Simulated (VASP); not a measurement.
# PbC2: what each functional gives, and what it costs, part 6 of 9

How does the gap of PbC2 depend on the functional? The cell is invented: it takes the structure of a Materials Project entry for CaC2 (space group 139 there), with some of its atoms replaced by other elements, volume scaled by an estimate. It may not be a known or stable phase. LASPH is on for some levels and off for others; the table marks which.

VASP 6.6.1, plane waves and PAW; the level of theory is named at each step.

So far, least gap on mesh and path (eV): step 3 (bands, level PBE, k 5×5×5) 1.81; step 7 (bands, level TB-mBJ, k 5×5×5) 2.34; step 9 (bands, level HSE06, k 5×5×5) 2.50; step 10 (bands, level BLYP, k 5×5×5) 1.92; step 11 (bands, level TPSS, k 5×5×5) 1.86. The relaxed cell has a = 4.128, c = 6.755 Å (conventional setting).

## 12. Dielectric constant for the exchange share

This step: PBE; plane waves and PAW (Pb_d, C); invented cell (VASP 6.6.1).

The share of exact exchange of the next level is the inverse of the dielectric constant, which this PBE response run supplies.

File INCAR:

```
SYSTEM = PbC2
PREC = Accurate
ENCUT = 520
EDIFF = 1E-08
NELM = 100
ISMEAR = 0
SIGMA = 0.01
LREAL = .FALSE.
ALGO = Normal
GGA = PE
LORBIT = 11
LWAVE = .FALSE.
LCHARG = .FALSE.
KPAR = 4
LEPSILON = .TRUE.
```

File POSCAR:

```
PbC2
1.0
   -2.0641848795      2.0641848795      3.3773085415
    2.0641848795     -2.0641848795      3.3773085415
    2.0641848795      2.0641848795     -3.3773085415
Pb C
1 2
Direct
    0.0000000000      0.0000000000      0.0000000000
    0.5940435273      0.5940435273      0.0000000000
    0.4059564727      0.4059564727      0.0000000000
```

File KPOINTS:

```
Automatic mesh
0
Gamma
10 10 10
0 0 0
```

The projector-augmented-wave data sets are Pb_d and C (PBE family, release 64).

The run is started by

```bash
mpirun -np 4 vasp_std
```

Numbers of over 12 decimals in the logs are rounded to 6 here.

Log:

```text
[... set-up lines as in an earlier step ...]
 entering main loop
       N       E                     dE             d eps       ncg     rms          rms(c)
DAV:   1     0.172472933718E+03    0.17247E+03   -0.10999E+04  3082   0.152E+03
DAV:   2    -0.615845539604E+01   -0.17863E+03   -0.17425E+03  3501   0.373E+02
DAV:   3    -0.213204836484E+02   -0.15162E+02   -0.15032E+02  3900   0.110E+02
DAV:   4    -0.217096905566E+02   -0.38921E+00   -0.38895E+00  3954   0.215E+01
DAV:   5    -0.217203305998E+02   -0.10640E-01   -0.10639E-01  4126   0.311E+00    0.848E+00
DAV:   6    -0.184483828413E+02    0.32719E+01   -0.97745E+00  4003   0.220E+01    0.348E+00
DAV:   7    -0.183615526622E+02    0.86830E-01   -0.18248E+00  4304   0.835E+00    0.178E+00
DAV:   8    -0.183717467034E+02   -0.10194E-01   -0.32288E-01  3991   0.486E+00    0.548E-01
DAV:   9    -0.183566246405E+02    0.15122E-01   -0.13430E-01  4256   0.265E+00    0.181E-01
DAV:  10    -0.183563431953E+02    0.28145E-03   -0.99949E-03  3665   0.654E-01    0.672E-02
DAV:  11    -0.183565080075E+02   -0.16481E-03   -0.70875E-04  3984   0.187E-01    0.351E-02
DAV:  12    -0.183565211913E+02   -0.13184E-04   -0.20654E-04  3676   0.119E-01    0.936E-03
DAV:  13    -0.183565224892E+02   -0.12979E-05   -0.24120E-05  4040   0.312E-02    0.315E-03
DAV:  14    -0.183565224379E+02    0.51265E-07   -0.22610E-06  4173   0.142E-02    0.164E-03
DAV:  15    -0.183565223584E+02    0.79480E-07   -0.73570E-07  3648   0.885E-03    0.531E-04
DAV:  16    -0.183565224045E+02   -0.46063E-07   -0.86290E-08  3889   0.199E-03    0.205E-04
DAV:  17    -0.183565224091E+02   -0.46543E-08   -0.41991E-09  2020   0.501E-04
   1 F= -.18356522E+02 E0= -.18356522E+02  d E =-.448066E-53
 Linear response reoptimize wavefunctions to high precision
DAV:   1    -0.183565224125E+02   -0.33319E-08   -0.41943E-09  2947   0.464E-04
DAV:   2    -0.183565224125E+02   -0.23647E-10   -0.31370E-10  1852   0.163E-04
 Linear response G [H, r] |phi>, progress :
  Direction:   1
       N       E                     dE             d eps       ncg     rms
RMM:   1    -0.875389457402E+02   -0.87539E+02    0.67569E+01  4857   0.131E+02
RMM:   2    -0.838883825190E+02    0.36506E+01   -0.12333E+01  4865   0.297E+01
RMM:   3    -0.840839431120E+02   -0.19556E+00   -0.13012E+00  5388   0.979E+00
RMM:   4    -0.841108921796E+02   -0.26949E-01   -0.21800E-01  5524   0.396E+00
RMM:   5    -0.841150264756E+02   -0.41343E-02   -0.46222E-02  5511   0.165E+00
RMM:   6    -0.841158245609E+02   -0.79809E-03   -0.14392E-02  5672   0.798E-01
RMM:   7    -0.841159996987E+02   -0.17514E-03   -0.34109E-03  5632   0.359E-01
RMM:   8    -0.841160469313E+02   -0.47233E-04   -0.75054E-04  5757   0.159E-01
RMM:   9    -0.841160604737E+02   -0.13542E-04   -0.19241E-04  5775   0.638E-02
RMM:  10    -0.841160627292E+02   -0.22555E-05   -0.94850E-05  5763   0.298E-02
RMM:  11    -0.841160640233E+02   -0.12941E-05   -0.84349E-05  5320   0.155E-02
RMM:  12    -0.841160637114E+02    0.31182E-06   -0.70123E-05  4880   0.907E-03
RMM:  13    -0.841160640698E+02   -0.35833E-06   -0.61890E-05  4401   0.589E-03
RMM:  14    -0.841160640888E+02   -0.19055E-07   -0.81934E-05  4176   0.421E-03
RMM:  15    -0.841160626985E+02    0.13904E-05   -0.93972E-05  3958   0.328E-03
RMM:  16    -0.841160618716E+02    0.82688E-06   -0.61010E-05  3852   0.285E-03
RMM:  17    -0.841160618540E+02    0.17586E-07   -0.34540E-05  3691   0.259E-03
RMM:  18    -0.841160626485E+02   -0.79455E-06   -0.70569E-05  3575   0.244E-03
RMM:  19    -0.841160620631E+02    0.58543E-06   -0.83870E-05  3495   0.237E-03
RMM:  20    -0.841160617461E+02    0.31698E-06   -0.66178E-05  3355   0.232E-03
RMM:  21    -0.841160618050E+02   -0.58915E-07   -0.32992E-05  3265   0.228E-03
 Linear response G [H, r] |phi>, progress :
  Direction:   2
       N       E                     dE             d eps       ncg     rms
RMM:   1    -0.881328067699E+02   -0.88133E+02    0.63346E+01  4932   0.130E+02
RMM:   2    -0.853601561139E+02    0.27727E+01   -0.11667E+01  4920   0.290E+01
RMM:   3    -0.855488073643E+02   -0.18865E+00   -0.11776E+00  5334   0.944E+00
RMM:   4    -0.855696689463E+02   -0.20862E-01   -0.20205E-01  5574   0.384E+00
RMM:   5    -0.855728868952E+02   -0.32179E-02   -0.45586E-02  5493   0.158E+00
RMM:   6    -0.855734708697E+02   -0.58397E-03   -0.13714E-02  5687   0.767E-01
RMM:   7    -0.855736421759E+02   -0.17131E-03   -0.31673E-03  5621   0.327E-01
RMM:   8    -0.855736924959E+02   -0.50320E-04   -0.61262E-04  5737   0.138E-01
RMM:   9    -0.855737026443E+02   -0.10148E-04   -0.12353E-04  5775   0.572E-02
RMM:  10    -0.855737034911E+02   -0.84680E-06   -0.28826E-05  5806   0.274E-02
RMM:  11    -0.855737038588E+02   -0.36769E-06   -0.12232E-05  5315   0.137E-02
RMM:  12    -0.855737048413E+02   -0.98246E-06   -0.16698E-05  4766   0.786E-03
RMM:  13    -0.855737038959E+02    0.94537E-06    0.49616E-06  4332   0.505E-03
RMM:  14    -0.855737051567E+02   -0.12608E-05   -0.40202E-06  4188   0.337E-03
RMM:  15    -0.855737034286E+02    0.17281E-05    0.38751E-05  3992   0.258E-03
RMM:  16    -0.855737045221E+02   -0.10935E-05    0.16785E-05  3845   0.215E-03
RMM:  17    -0.855737029867E+02    0.15354E-05   -0.25275E-05  3679   0.196E-03
RMM:  18    -0.855737043619E+02   -0.13752E-05   -0.17289E-05  3606   0.184E-03
RMM:  19    -0.855737036359E+02    0.72596E-06   -0.82332E-06  3475   0.178E-03
RMM:  20    -0.855737040303E+02   -0.39435E-06   -0.15708E-05  3355   0.174E-03
RMM:  21    -0.855737032681E+02    0.76217E-06   -0.17026E-05  3272   0.172E-03
 Linear response G [H, r] |phi>, progress :
  Direction:   3
       N       E                     dE             d eps       ncg     rms
RMM:   1    -0.864491480673E+02   -0.86449E+02    0.98487E+01  4849   0.133E+02
RMM:   2    -0.850687052428E+02    0.13804E+01   -0.22282E+01  4898   0.310E+01
RMM:   3    -0.854991833352E+02   -0.43048E+00   -0.21253E+00  5412   0.980E+00
RMM:   4    -0.855454113906E+02   -0.46228E-01   -0.37519E-01  5375   0.427E+00
RMM:   5    -0.855494112378E+02   -0.39998E-02   -0.89669E-02  5456   0.185E+00
RMM:   6    -0.855504533893E+02   -0.10422E-02   -0.18985E-02  5538   0.898E-01
RMM:   7    -0.855506877819E+02   -0.23439E-03   -0.38671E-03  5499   0.359E-01
RMM:   8    -0.855507083587E+02   -0.20577E-04   -0.87166E-04  5629   0.160E-01
RMM:   9    -0.855507083640E+02   -0.52907E-08   -0.23144E-04  5629   0.718E-02
RMM:  10    -0.855507072552E+02    0.11088E-05   -0.97791E-05  5603   0.353E-02
RMM:  11    -0.855507068393E+02    0.41588E-06   -0.72876E-05  5022   0.182E-02
RMM:  12    -0.855507067750E+02    0.64335E-07   -0.25110E-05  4495   0.996E-03
[...]
RMM:   3    -0.966157699981E+00   -0.11742E-02   -0.33141E-03  5603   0.469E-01
RMM:   4    -0.966255509107E+00   -0.97809E-04   -0.26215E-04  5466   0.155E-01
RMM:   5    -0.966277727436E+00   -0.22218E-04   -0.98444E-05  5687   0.643E-02
RMM:   6    -0.966279046314E+00   -0.13189E-05   -0.10275E-05  5562   0.301E-02
RMM:   7    -0.966280275161E+00   -0.12288E-05   -0.78553E-06  5631   0.153E-02
RMM:   8    -0.966280430780E+00   -0.15562E-06   -0.25882E-06  5554   0.895E-03
RMM:   9    -0.966280464569E+00   -0.33789E-07   -0.68069E-07  4832   0.425E-03
RMM:  10    -0.966280472624E+00   -0.80546E-08   -0.16544E-07  3740   0.194E-03
RMM:  11    -0.966280473758E+00   -0.11345E-08   -0.37471E-08  3326   0.755E-04
 change of polarisation eV/A/(eV/A) component  1 :     1.933     0.486    -0.344
 dielectric tensor                  component  1 :     7.075     1.527    -1.082
 Linear response to external field (no local field effect), progress :
  Direction:   2
       N       E                     dE             d eps       ncg     rms          rms(c)
RMM:   1    -0.973034472079E+00   -0.97303E+00   -0.48386E+00  5593   0.576E+00
RMM:   2    -0.104017749672E+01   -0.67143E-01   -0.26326E-02  5337   0.158E+00
RMM:   3    -0.104169332349E+01   -0.15158E-02   -0.34411E-03  5614   0.470E-01
RMM:   4    -0.104179743638E+01   -0.10411E-03   -0.27117E-04  5472   0.158E-01
RMM:   5    -0.104181483272E+01   -0.17396E-04   -0.81666E-05  5665   0.633E-02
RMM:   6    -0.104181632679E+01   -0.14941E-05   -0.11303E-05  5572   0.284E-02
RMM:   7    -0.104181716905E+01   -0.84227E-06   -0.61301E-06  5653   0.137E-02
RMM:   8    -0.104181728468E+01   -0.11563E-06   -0.20968E-06  5546   0.800E-03
RMM:   9    -0.104181733072E+01   -0.46037E-07   -0.70878E-07  4747   0.402E-03
RMM:  10    -0.104181733985E+01   -0.91278E-08   -0.20005E-07  3661   0.188E-03
RMM:  11    -0.104181734275E+01   -0.28989E-08   -0.67195E-08  3257   0.744E-04
 change of polarisation eV/A/(eV/A) component  2 :     0.486     2.084    -0.453
 dielectric tensor                  component  2 :     1.527     7.550    -1.425
 Linear response to external field (no local field effect), progress :
  Direction:   3
       N       E                     dE             d eps       ncg     rms          rms(c)
RMM:   1    -0.108192644887E+01   -0.10819E+01   -0.55562E+00  5629   0.587E+00
RMM:   2    -0.116941017757E+01   -0.87484E-01   -0.40992E-02  5354   0.151E+00
RMM:   3    -0.117088879669E+01   -0.14786E-02   -0.42460E-03  5542   0.428E-01
RMM:   4    -0.117107147335E+01   -0.18268E-03   -0.59617E-04  5423   0.160E-01
RMM:   5    -0.117109196171E+01   -0.20488E-04   -0.12727E-04  5576   0.682E-02
RMM:   6    -0.117109427686E+01   -0.23152E-05   -0.35397E-05  5471   0.346E-02
RMM:   7    -0.117109458423E+01   -0.30737E-06   -0.13178E-05  5596   0.180E-02
RMM:   8    -0.117109473306E+01   -0.14882E-06   -0.39791E-06  5437   0.870E-03
RMM:   9    -0.117109475668E+01   -0.23618E-07   -0.95376E-07  4525   0.307E-03
RMM:  10    -0.117109475390E+01    0.27768E-08    0.31760E-07  3637   0.136E-03
RMM:  11    -0.117109476178E+01   -0.78791E-08    0.68645E-08  3235   0.696E-04
 change of polarisation eV/A/(eV/A) component  3 :    -0.344    -0.453     2.342
 dielectric tensor                  component  3 :    -1.082    -1.425     8.363
 Linear response to external field, progress :
  Direction:   1
       N       E                     dE             d eps       ncg     rms          rms(c)
RMM:   1    -0.932974365571E+00   -0.93297E+00   -0.45918E+00  9225   0.571E+00
RMM:   2    -0.100258246096E+01   -0.69608E-01   -0.28094E-02  8985   0.156E+00    0.131E+00
RMM:   3    -0.955598628718E+00    0.46984E-01   -0.51021E-02  8048   0.185E+00    0.663E-01
RMM:   4    -0.982135521874E+00   -0.26537E-01   -0.57856E-02  8967   0.169E+00    0.211E-01
RMM:   5    -0.997748972569E+00   -0.15613E-01   -0.30029E-03  9377   0.479E-01    0.423E-02
RMM:   6    -0.100278950077E+01   -0.50405E-02   -0.38209E-04  9417   0.151E-01    0.106E-02
RMM:   7    -0.100316521619E+01   -0.37572E-03   -0.78294E-05  9381   0.656E-02    0.255E-03
RMM:   8    -0.100333114024E+01   -0.16592E-03   -0.20910E-05  9538   0.301E-02    0.984E-04
RMM:   9    -0.100335622596E+01   -0.25086E-04   -0.47484E-06  9761   0.125E-02    0.615E-04
RMM:  10    -0.100336330547E+01   -0.70795E-05   -0.49690E-07  9537   0.451E-03    0.146E-04
RMM:  11    -0.100335579227E+01    0.75132E-05    0.11130E-08  9559   0.181E-03    0.272E-05
RMM:  12    -0.100335544110E+01    0.35118E-06   -0.65625E-08  7499   0.811E-04    0.234E-05
RMM:  13    -0.100335495273E+01    0.48836E-06   -0.87742E-08  6203   0.423E-04    0.114E-05
RMM:  14    -0.100335517898E+01   -0.22625E-06   -0.78608E-09  5072   0.249E-04    0.174E-06
 change of polarisation eV/A/(eV/A) component  1 :     1.871     0.088    -0.384
 dielectric tensor                  component  1 :     6.882     0.276    -1.206
 Linear response to external field, progress :
  Direction:   2
       N       E                     dE             d eps       ncg     rms          rms(c)
RMM:   1    -0.932974218551E+00   -0.93297E+00   -0.45918E+00  9224   0.571E+00
RMM:   2    -0.100258238852E+01   -0.69608E-01   -0.28093E-02  8983   0.156E+00    0.131E+00
RMM:   3    -0.955598516389E+00    0.46984E-01   -0.51033E-02  8052   0.185E+00    0.663E-01
RMM:   4    -0.982134215951E+00   -0.26536E-01   -0.57845E-02  8965   0.169E+00    0.211E-01
RMM:   5    -0.997759198441E+00   -0.15625E-01   -0.30056E-03  9377   0.479E-01    0.422E-02
RMM:   6    -0.100279043083E+01   -0.50312E-02   -0.38188E-04  9416   0.151E-01    0.106E-02
RMM:   7    -0.100316511448E+01   -0.37468E-03   -0.78405E-05  9379   0.657E-02    0.254E-03
RMM:   8    -0.100333091174E+01   -0.16580E-03   -0.20951E-05  9531   0.301E-02    0.982E-04
RMM:   9    -0.100335607318E+01   -0.25161E-04   -0.47381E-06  9750   0.125E-02    0.611E-04
RMM:  10    -0.100336293330E+01   -0.68601E-05   -0.81117E-07  9536   0.450E-03    0.138E-04
RMM:  11    -0.100335571961E+01    0.72137E-05   -0.18223E-07  9665   0.180E-03    0.262E-05
RMM:  12    -0.100335544911E+01    0.27050E-06    0.48288E-08  7302   0.797E-04    0.184E-05
RMM:  13    -0.100335485313E+01    0.59598E-06   -0.83157E-08  6258   0.421E-04    0.798E-06
 change of polarisation eV/A/(eV/A) component  2 :     0.089     1.871    -0.095
 dielectric tensor                  component  2 :     0.279     6.882    -0.299
 Linear response to external field, progress :
  Direction:   3
       N       E                     dE             d eps       ncg     rms          rms(c)
RMM:   1    -0.108192644887E+01   -0.10819E+01   -0.55562E+00  5629   0.587E+00
RMM:   2    -0.116941012632E+01   -0.87484E-01   -0.40992E-02  5352   0.151E+00    0.204E+00
RMM:   3    -0.107736365738E+01    0.92046E-01   -0.32611E-01  5097   0.297E+00    0.950E-01
RMM:   4    -0.108332411340E+01   -0.59605E-02   -0.23649E-02  5330   0.131E+00    0.492E-01
RMM:   5    -0.110890426719E+01   -0.25580E-01   -0.12908E-02  5337   0.843E-01    0.124E-01
RMM:   6    -0.111856162304E+01   -0.96574E-02   -0.22661E-03  5395   0.379E-01    0.618E-02
RMM:   7    -0.111992689479E+01   -0.13653E-02   -0.40206E-04  5420   0.149E-01    0.149E-02
RMM:   8    -0.112021979016E+01   -0.29290E-03   -0.11427E-04  5805   0.810E-02    0.116E-02
RMM:   9    -0.112040762091E+01   -0.18783E-03   -0.14830E-05  5585   0.289E-02    0.396E-03
RMM:  10    -0.112044232262E+01   -0.34702E-04   -0.86364E-07  5469   0.112E-02    0.108E-03
RMM:  11    -0.112044437859E+01   -0.20560E-05   -0.12740E-06  5908   0.512E-03    0.553E-04
RMM:  12    -0.112044148675E+01    0.28918E-05    0.64287E-07  5287   0.192E-03    0.225E-04
RMM:  13    -0.112044176815E+01   -0.28140E-06   -0.21612E-07  5533   0.101E-03    0.727E-05
RMM:  14    -0.112044237923E+01   -0.61108E-06   -0.45269E-07  4219   0.477E-04    0.310E-05
RMM:  15    -0.112044216372E+01    0.21551E-06   -0.66755E-07  3658   0.280E-04    0.862E-06
 change of polarisation eV/A/(eV/A) component  3 :    -0.327    -0.430     2.109
 dielectric tensor                  component  3 :    -1.026    -1.352     7.630
 Born effective charges drift removed
```

Elapsed: 2.4 min, on 4 MPI ranks of Intel Xeon 6975P-C (Granite Rapids), shared host; peak memory 2.2 GiB.

OUTCAR, selected parts (step 12):

```text
   k-points           NKPTS =    102   k-points in BZ     NKDIM =    102   number of bands    NBANDS=     15

   NELECT =      22.0000    total number of electrons

  Total        0.0263129      0.0263129     -0.0131954      0.0000000      0.0000000      0.0000000
  in kB        0.7324038      0.7324038     -0.3672858      0.0000000      0.0000000      0.0000000
  external PRESSURE =       0.3658406 kB  Pullay stress =       0.0000000 kB

 POSITION                                       TOTAL-FORCE (eV/Angst)
 -----------------------------------------------------------------------------------
      0.00000      0.00000      0.00000        -0.000000     -0.000000      0.000000
      0.00000      0.00000      4.01254        -0.000000     -0.000000     -0.005152
      0.00000      0.00000      2.74208         0.000000      0.000000      0.005152
 -----------------------------------------------------------------------------------
    total drift:                               -0.000000      0.000000     -0.000000

 MACROSCOPIC STATIC DIELECTRIC TENSOR (including local field effects in DFT)
 ------------------------------------------------------
           6.881629     0.000000     0.000000
           0.000000     6.881629     0.000000
          -0.000000     0.000000     7.630427
 ------------------------------------------------------

 PIEZOELECTRIC TENSOR (including local field effects)  for field in x, y, z        (C/m^2)
          XX          YY          ZZ          XY          YZ          ZX
  --------------------------------------------------------------------------------
  x     0.00000     0.00000     0.00000     0.00000     0.00000     0.00000
  y     0.00000     0.00000     0.00000     0.00000     0.00000     0.00000
  z     0.00000     0.00000     0.00000     0.00000     0.00000     0.00000

 BORN EFFECTIVE CHARGES (including local field effects) (in |e|, cummulative output)
 ---------------------------------------------------------------------------------
 ion    1
    1     3.46833     0.00000     0.00000
    2    -0.00000     3.46833     0.00000
    3     0.00000     0.00000     3.73876
 ion    2
    1    -1.73416     0.00000     0.00000
    2     0.00000    -1.73416     0.00000
    3     0.00000     0.00000    -1.86938
 ion    3
    1    -1.73416     0.00000     0.00000
    2     0.00000    -1.73416     0.00000
    3     0.00000     0.00000    -1.86938

[... 6 parts as in an earlier step ...]

[... 4 further parts left out ...]
```

Energies printed during the response cycles are not total energies of the cell.

This step gave:

| Property | Result |
| --- | --- |
| irreducible k-points | 102 |
| Fermi energy | 3.799 eV |
| pressure | 0.03658 GPa |
| valence top at k | -0.1, 0.1, 0.1 |
| conduction bottom at k | 0.5, 0, 0 |
| least direct gap at k | -0.2, 0.2, 0.2 |
| gap on the k-mesh | 1.832 eV |
| least direct gap on the k-mesh | 2.617 eV |

Electronic dielectric tensor with local fields:

```
6.88 0.00 0.00
0.00 6.88 0.00
0.00 0.00 7.63
```

Born effective charge (e), principal values of the symmetric part by kind of site:

```csv
atom,atoms with these values,low,middle,high,mean
Pb1,1,3.47,3.47,3.74,3.56
C2,2,-1.87,-1.73,-1.73,-1.78
```

In full for C2:

```
-1.73  0.00  0.00
 0.00 -1.73  0.00
 0.00  0.00 -1.87
```

The Born charges sum to zero; the printed set may have that rule imposed, so this is no test.

(Part 6 of 9 ends here.)

[Lines on the potential files, build, host, timing and source positions are cut from VASP's logs without a mark.]

[Logs are printed without paths, hosts, clocks, repeated set-up lines and the standing remarks that a program may print on its own settings, such as how far it seeks lower states.]

[Hosts, paths, dates, database ids (printed as entryN), source tags and the programs' standing remarks are cut or masked in the printed files.]

[A measured line is paired with the nearest computed mode of its activity, which favours agreement.]

[In band tables of VASP the shares of atoms and orbitals are scaled to a sum of 1 inside the atoms' spheres.]
